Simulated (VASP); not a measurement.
# ZrVSi (P4/nmm) in VASP: notebook

The runs below take ZrVSi through relaxation of shape and atoms at fixed volume, single point, with PBEsol.

Program: VASP 6.6.1. These are calculated values, not measurements. Logs are shortened: lines on timing, memory, paths and dates and some standing lists are left out, and cuts for length are marked.

## 1. The cell of the first run

Symmetry: P4/nmm, No. 129, tetragonal system. The conventional cell has a = 3.573 Å, b = 3.573 Å, c = 7.037 Å, α = 90.00°, β = 90.00°, γ = 90.00°. Within 3.6 Å of Zr (site symmetry 4mm) lie 5 Si at 2.65 to 2.77 Å and 4 V at 3.10 Å and 8 Zr at 3.21 to 3.57 Å. V (site symmetry -4m2) has 4 Si at 2.49 Å and 4 V at 2.53 Å and 4 Zr at 3.10 Å within 3.3 Å. Si (site symmetry 4mm) has 4 V at 2.49 Å and 5 Zr at 2.65 to 2.77 Å within 3.3 Å.

## 2. Relaxation of shape and atoms at fixed volume, PBEsol (14.97 Å³/atom)

INCAR reads:

```
SYSTEM = ZrVSi
ALGO = Fast ; EDIFF = 1E-6
EDIFFG = -0.01 ; ENCUT = 600
GGA = PS ; IBRION = 2
ISIF = 4 ; ISMEAR = 0
LASPH = .True. ; LCHARG = .False.
LREAL = .False. ; LWAVE = .False.
NELM = 80 ; NSW = 50
PREC = Accurate ; SIGMA = 0.1
```

KPOINTS reads:

```
k-points
0
Gamma
  10 10 6
  0 0 0
```

POSCAR reads:

```
ZrVSi
1.0
    3.5730905342      0.0000000000      0.0000000000
    0.0000000000      3.5730905342      0.0000000000
    0.0000000000      0.0000000000      7.0368279575
Zr V Si
2 2 2
Direct
    0.5000000000      0.0000000000      0.6404284026
    0.0000000000      0.5000000000      0.3595715974
    0.0000000000      0.0000000000      0.0000000000
    0.5000000000      0.5000000000      0.0000000000
    0.5000000000      0.0000000000      0.2464038909
    0.0000000000      0.5000000000      0.7535961091
```

Potentials or basis: VASP PAW PBE potentials, release 64 (Zr_sv, V_sv, Si).

Command:

```sh
> cat potpaw_PBE.64/Zr_sv/POTCAR potpaw_PBE.64/V_sv/POTCAR potpaw_PBE.64/Si/POTCAR > POTCAR
> mpirun -np 1 vasp_std > vasp.out
```

OUTCAR:

```text
SYSTEM = ZrVSi
   EDIFF = 1E-6
   EDIFFG = -0.01
   ENCUT = 600
   GGA = PS
   IBRION = 2
   ISIF = 4
   ISMEAR = 0
   LASPH = .True.
   LREAL = .False.
   NELM = 80
   NSW = 50
   PREC = Accurate

 ion  position               nearest neighbor table
   1  0.500  0.000  0.640-   6 2.65   6 2.65   6 2.65   6 2.65   5 2.77   3 3.10   3 3.10   4 3.10
                             4 3.10   2 3.21   2 3.21   2 3.21   2 3.21
   2  0.000  0.500  0.360-   5 2.65   5 2.65   5 2.65   5 2.65   6 2.77   3 3.10   4 3.10   4 3.10
                             3 3.10   1 3.21   1 3.21   1 3.21   1 3.21
   3  0.000  0.000  0.000-   5 2.49   6 2.49   6 2.49   5 2.49   4 2.53   4 2.53   4 2.53   4 2.53
                             1 3.10   2 3.10   2 3.10   1 3.10
   4  0.500  0.500  0.000-   5 2.49   6 2.49   5 2.49   6 2.49   3 2.53   3 2.53   3 2.53   3 2.53
                             2 3.10   1 3.10   2 3.10   1 3.10
   5  0.500  0.000  0.246-   3 2.49   4 2.49   4 2.49   3 2.49   2 2.65   2 2.65   2 2.65   2 2.65
                             1 2.77
   6  0.000  0.500  0.754-   3 2.49   4 2.49   3 2.49   4 2.49   1 2.65   1 2.65   1 2.65   1 2.65
                             2 2.77

  LATTYP: Found a simple tetragonal cell.
 ALAT       =     3.5730905342
 C/A-ratio  =     1.9693953708

  Lattice vectors:

 A1 = (   3.5730905342,   0.0000000000,   0.0000000000)
 A2 = (   0.0000000000,   3.5730905342,   0.0000000000)
 A3 = (   0.0000000000,   0.0000000000,   7.0368279575)

Analysis of symmetry for initial positions (statically):
=====================================================================
 Subroutine PRICEL returns:
 Original cell was already a primitive cell.

 Routine SETGRP: Setting up the symmetry group for a
 simple tetragonal supercell.

 Subroutine GETGRP returns: Found 16 space group operations
 (whereof  8 operations were pure point group operations)
 out of a pool of 16 trial point group operations.

The static configuration has the point symmetry D_2d.
 The point group associated with its full space group is D_4h.

Analysis of symmetry for dynamics (positions and initial velocities):
=====================================================================
 Subroutine PRICEL returns:
 Original cell was already a primitive cell.

 Routine SETGRP: Setting up the symmetry group for a
 simple tetragonal supercell.

 Subroutine GETGRP returns: Found 16 space group operations
 (whereof  8 operations were pure point group operations)
 out of a pool of 16 trial point group operations.

The dynamic configuration has the point symmetry D_2d.
 The point group associated with its full space group is D_4h.

 Subroutine INISYM returns: Found 16 space group operations
 (whereof  8 operations are pure point group operations),
 and found     1 'primitive' translations

----------------------------------------------------------------------------------------

                                     Primitive cell

  volume of cell :      89.8390

  direct lattice vectors                    reciprocal lattice vectors
     3.573090534  0.000000000  0.000000000     0.279869763  0.000000000  0.000000000
     0.000000000  3.573090534  0.000000000     0.000000000  0.279869763  0.000000000
     0.000000000  0.000000000  7.036827957     0.000000000  0.000000000  0.142109485

  length of vectors
     3.573090534  3.573090534  7.036827957     0.279869763  0.279869763  0.142109485

  position of ions in fractional coordinates (direct lattice)
     0.500000000  0.000000000  0.640428403
     0.000000000  0.500000000  0.359571597
     0.000000000  0.000000000  0.000000000
     0.500000000  0.500000000  0.000000000
     0.500000000  0.000000000  0.246403891
     0.000000000  0.500000000  0.753596109

  ion indices of the primitive-cell ions
   primitive index   ion index
                 1           1
                 2           2
                 3           3
                 4           4
                 5           5
                 6           6

----------------------------------------------------------------------------------------

 KPOINTS: k-points

Automatic generation of k-mesh.
 Grid dimensions read from file:
 generate k-points for:   10   10    6

 Generating k-lattice:

  Cartesian coordinates                     Fractional coordinates (reciprocal lattice)
     0.027986976  0.000000000  0.000000000     0.100000000  0.000000000  0.000000000
     0.000000000  0.027986976  0.000000000     0.000000000  0.100000000  0.000000000
     0.000000000  0.000000000  0.023684914     0.000000000  0.000000000  0.166666667

  Length of vectors
     0.027986976  0.027986976  0.023684914

  Shift w.r.t. Gamma in fractional coordinates (k-lattice)
     0.000000000  0.000000000  0.000000000

 Subroutine IBZKPT returns following result:
 ===========================================

 Found     84 irreducible k-points:

 Following reciprocal coordinates:
            Coordinates               Weight
  0.000000  0.000000  0.000000      1.000000
  0.100000  0.000000  0.000000      4.000000
  0.200000  0.000000  0.000000      4.000000
  0.300000  0.000000  0.000000      4.000000
  0.400000  0.000000  0.000000      4.000000
  0.500000  0.000000  0.000000      2.000000
[... 16 lines left out ...]
  0.100000  0.000000  0.166667      8.000000
  0.200000  0.000000  0.166667      8.000000
 [... further k-points ...]
   k-points           NKPTS =     84   k-points in BZ     NKDIM =     84   number of bands    NBANDS=     34
   number of dos      NEDOS =    301   number of ions     NIONS =      6
   total plane-waves  NPLWV =  50400
   dimension x,y,z NGX =    30 NGY =   30 NGZ =   56
   dimension x,y,z NGXF=    60 NGYF=   60 NGZF=  112
   ions per type =               2   2   2
   NGX,Y,Z   is equivalent  to a cutoff of  13.96, 13.96, 13.23 a.u.
   NGXF,Y,Z  is equivalent  to a cutoff of  27.92, 27.92, 26.46 a.u.
 SYSTEM =  ZrVSi
   PREC   = accura    normal or accurate (medium, high low for compatibility)
   ISTART =      0    job   : 0-new  1-cont  2-samecut
   ICHARG =      2    charge: 1-file 2-atom 10-const
   ISPIN  =      1    spin polarized calculation?
   LNONCOLLINEAR =      F non collinear calculations
   LSORBIT =      F    spin-orbit coupling
   LASPH  =      T    aspherical Exc in radial PAW
   ENCUT  =  600.0 eV  44.10 Ry    6.64 a.u.   7.14  7.14 14.05*2*pi/ulx,y,z
   NELM   =     80;   NELMIN=  2; NELMDL= -5     # of ELM steps
   EDIFF  = 0.1E-05   stopping-criterion for ELM
   LREAL  =      F    real-space projection
   EDIFFG = -.1E-01   stopping-criterion for IOM
   NSW    =     50    number of steps for IOM
   IBRION =      2    ionic relax: 0-MD 1-quasi-New 2-CG
   NFREE  =      1    steps in history (QN), initial steepest desc. (CG)
   ISIF   =      4    stress and relaxation
   ISYM   =      2    0-nonsym 1-usesym 2-fastsym
   POTIM  = 0.5000    time-step for ionic-motion
   TEBEG  =    0.0;   TEEND  =   0.0 temperature during run
   PSTRESS=    0.0 pullay stress
   NELECT =      58.0000    total number of electrons
   NUPDOWN=      -1.0000    fix difference up-down
   EMIN   =  10.00;   EMAX   =-10.00  energy-range for DOS
   EFERMI =   0.00;   METHOD = LEGACY
   ISMEAR =     0;   SIGMA  =   0.10  broadening in eV -4-tet -1-fermi 0-gaus
   EFERMI_NEDOS =   21; number of points for ismear=-14 and -15
   IALGO  =     68    algorithm
   IMIX   =      4    mixing-type and parameters
     AMIX     =   0.40;   BMIX     =  1.00
     AMIX_MAG =   1.60;   BMIX_MAG =  1.00
  volume/ion in A,a.u.               =      14.97       101.04
  Fermi-wavevector in a.u.,A,eV,Ry     =   1.414911  2.673794 27.238504  2.001974
  Thomas-Fermi vector in A             =   2.536404
   LORBIT       =      0    0 simple, 1 ext, 2 COOP (PROOUT), +10 PAW based schemes
   GGA     = PS    functional components
   LHFCALC =     F    Hartree Fock is set to
   AEXX    =    0.0000 exact exchange contribution
   IVDW    =     0    specifies the selected vdW correction
   LEPSILON=     F    determine dielectric tensor
   LRPA    =     F    only Hartree local field effects (RPA)
 conjugate gradient relaxation of ions
 non-spin polarized calculation
 RMM-DIIS sequential band-by-band and
 Gauss-broadening in eV      SIGMA  =   0.10
  energy-cutoff  :      600.00
  volume of cell :       89.84
 maximum number of plane-waves:      3028
 NGX is ok and might be reduce to    30
   NGX = 15   NGY = 15   NGZ = 29

--------------------------------------- Ionic step        1  -------------------------------------------

 number of electron      57.9999983 magnetization

 Free energy of the ion-electron system (eV)
  ---------------------------------------------------
  ext. energy  EPLUGINS =         0.00000000
  ---------------------------------------------------
  free energy    TOTEN  =       -53.56915267 eV

  energy without entropy =      -53.55606718  energy(sigma->0) =      -53.56260992

------------------------ aborting loop because EDIFF is reached ----------------------------------------

  FORCE on cell =-STRESS in cart. coord.  units (eV):
  Direction    XX          YY          ZZ          XY          YZ          ZX
  --------------------------------------------------------------------------------------
  -------------------------------------------------------------------------------------
  Total        6.6412680      6.6412680      6.8191825      0.0000000      0.0000000     -0.0000000
  in kB      118.4395143    118.4395143    121.6124181      0.0000000      0.0000000     -0.0000000
  external PRESSURE =     119.4971489 kB  Pullay stress =       0.0000000 kB
[... 65 lines left out ...]
  energy  without entropy=      -53.5567698366  energy(sigma->0) =      -53.56339223

--------------------------------------- Ionic step        3  -------------------------------------------

 number of electron      57.9999982 magnetization

 Free energy of the ion-electron system (eV)
  ---------------------------------------------------
  ext. energy  EPLUGINS =         0.00000000
  ---------------------------------------------------
  free energy    TOTEN  =       -53.57004890 eV

  energy without entropy =      -53.55676970  energy(sigma->0) =      -53.56340930

 E-fermi :  10.5045     XC(G=0): -12.3261

 val. band max:       10.4931747236   @ k =   0.3000   0.1000   0.3333
 cond. band min:      10.5045381758   @ k =   0.1000   0.1000   0.0000
 fundamental gap:      0.0113634522
 Fermi energy:        10.5044600529

 k-point     1 :       0.0000    0.0000    0.0000
  band No.  band energies     occupation
      1     -53.1012      2.00000
      2     -52.8674      2.00000
      3     -37.4073      2.00000
      4     -37.3078      2.00000
      5     -27.3105      2.00000
      6     -27.3105      2.00000
[... 877 lines left out ...]
     33      12.3237      0.00000
     34      12.4841      0.00000

 [... further k-points ...]

------------------------ aborting loop because EDIFF is reached ----------------------------------------

  FORCE on cell =-STRESS in cart. coord.  units (eV):
  Direction    XX          YY          ZZ          XY          YZ          ZX
  --------------------------------------------------------------------------------------
  -------------------------------------------------------------------------------------
  Total        6.6613577      6.6613577      6.5950720      0.0000000      0.0000000      0.0000000
  in kB      118.7977902    118.7977902    117.6156598      0.0000000      0.0000000      0.0000000
  external PRESSURE =     118.4037467 kB  Pullay stress =       0.0000000 kB
[... 21 lines left out ...]
  FREE ENERGIE OF THE ION-ELECTRON SYSTEM (eV)
  ---------------------------------------------------
  free  energy   TOTEN  =       -53.5700488973 eV

  energy  without entropy=      -53.5567696988  energy(sigma->0) =      -53.56340930

 reached required accuracy - stopping structural energy minimisation
```

Wall time 7.7 min (1 thread of AMD EPYC 9R45 (Zen 5), shared host); peak memory 0.41 GiB.

Results:

```yaml
Free_energy: -53.5700 eV
Energy_gained_by_relaxing: 0.1 meV/atom
Ionic_steps: 3
Pressure_after_relaxing: 11.8 GPa
Largest_force_after_relaxing: 0.006 eV/Å
Band_gap_on_the_k_mesh: zero (bands 29 and 30 overlap by 1.26 eV)
```

Forces in eV/Å, atoms in the order of the input:
```
Zr   0.000  0.000 -0.004
Zr   0.000  0.000  0.004
V    0.000  0.000  0.000
V    0.000  0.000  0.000
Si   0.000  0.000  0.006
Si   0.000  0.000 -0.006
```

Stress tensor (GPa, compression positive):
```
11.88  0.00  0.00
 0.00 11.88  0.00
 0.00  0.00 11.76
```

The path:
```
step  energy change (eV)  largest force (eV/Å)  pressure (GPa)  volume (Å³)
   1              0.0000                0.0966           11.95        89.84
   2             -0.0009                0.0212           11.85        89.84
   3             -0.0009                0.0058           11.84        89.84
```

Final structure:
```yaml
crystal:
  lattice:
    - [3.57104, 0.00000, 0.00000]
    - [0.00000, 3.57104, 0.00000]
    - [0.00000, 0.00000, 7.04490]
  atoms:
    - { symbol: Zr, position: [0.50000, 0.00000, 0.63993] }
    - { symbol: Zr, position: [0.00000, 0.50000, 0.36007] }
    - { symbol: V, position: [0.00000, 0.00000, 0.00000] }
    - { symbol: V, position: [0.50000, 0.50000, 0.00000] }
    - { symbol: Si, position: [0.50000, 0.00000, 0.24720] }
    - { symbol: Si, position: [0.00000, 0.50000, 0.75280] }
```

Caveat: the PAW data sets were made with another functional, which shifts forces and pressure a little.

## 3. Single point, PBEsol

This run uses another cell than the first one, of 15.93 Å³/atom.

INCAR reads:

```
SYSTEM = ZrVSi
PREC = Accurate ; ENCUT = 520
EDIFF = 1E-6 ; ISMEAR = 0
SIGMA = 0.1 ; LREAL = .FALSE.
LASPH = .TRUE. ; NELM = 60
ALGO = Fast ; ISIF = 2
LWAVE = .FALSE. ; LCHARG = .FALSE.
GGA = PS ; NBANDS = 38
```

KPOINTS reads:

```
Automatic mesh
0
G
  10 10 6
  0 0 0
```

POSCAR reads:

```
ZrVSi
1.0
    3.6490564649      0.0000000000      0.0000000000
    0.0000000000      3.6490564649      0.0000000000
    0.0000000000      0.0000000000      7.1775454868
Zr V Si
2 2 2
Direct
    0.5000000000      0.0000000000      0.6409296507
    0.0000000000      0.5000000000      0.3590703493
    0.0000000000      0.0000000000      0.0000000000
    0.5000000000      0.5000000000      0.0000000000
    0.5000000000      0.0000000000      0.2455168866
    0.0000000000      0.5000000000      0.7544831134
```

Potentials or basis: VASP PAW PBE potentials, release 64 (Zr_sv, V_sv, Si).

Command:

```sh
> cat potpaw_PBE.64/Zr_sv/POTCAR potpaw_PBE.64/V_sv/POTCAR potpaw_PBE.64/Si/POTCAR > POTCAR
> mpirun -np 1 vasp_std > vasp.out
```

Wall time 7.7 min (1 thread of Intel Xeon Platinum 8259CL at 2.50GHz (Skylake/Cascade Lake), shared host); peak memory 0.39 GiB.

It converged, with:

* Free energy: -53.7769 eV
* Pressure: 0.2 GPa
* Largest force: 0.004 eV/Å
* Band gap on the k mesh: zero (bands 29 and 30 overlap by 1.24 eV)

Forces in eV/Å, atoms in the order of the input:
```
Zr   0.000  0.000 -0.003
Zr   0.000  0.000  0.003
V    0.000  0.000  0.000
V    0.000  0.000  0.000
Si   0.000  0.000  0.004
Si   0.000  0.000 -0.004
```

Levels at points of the mesh, in eV from the Fermi level:
```csv
k point,band 27,band 28,band 29,band 30,band 31,band 32
"(0.00, 0.00, 0.00)",-0.09,0.01,0.01,1.15,1.15,1.59
"(0.50, 0.00, 0.00)",-0.68,-0.68,-0.11,-0.11,0.80,0.80
"(0.50, 0.50, 0.00)",-0.79,-0.79,-0.57,-0.57,1.16,1.16
"(0.00, 0.00, 0.50)",-0.96,-0.29,-0.29,1.49,1.64,1.64
"(0.50, 0.00, 0.50)",-0.16,-0.16,0.15,0.15,0.44,0.44
"(0.50, 0.50, 0.50)",-0.97,-0.97,-0.62,-0.62,1.21,1.21
```

Caveat: the PAW data sets were made with another functional, which shifts forces and pressure a little.
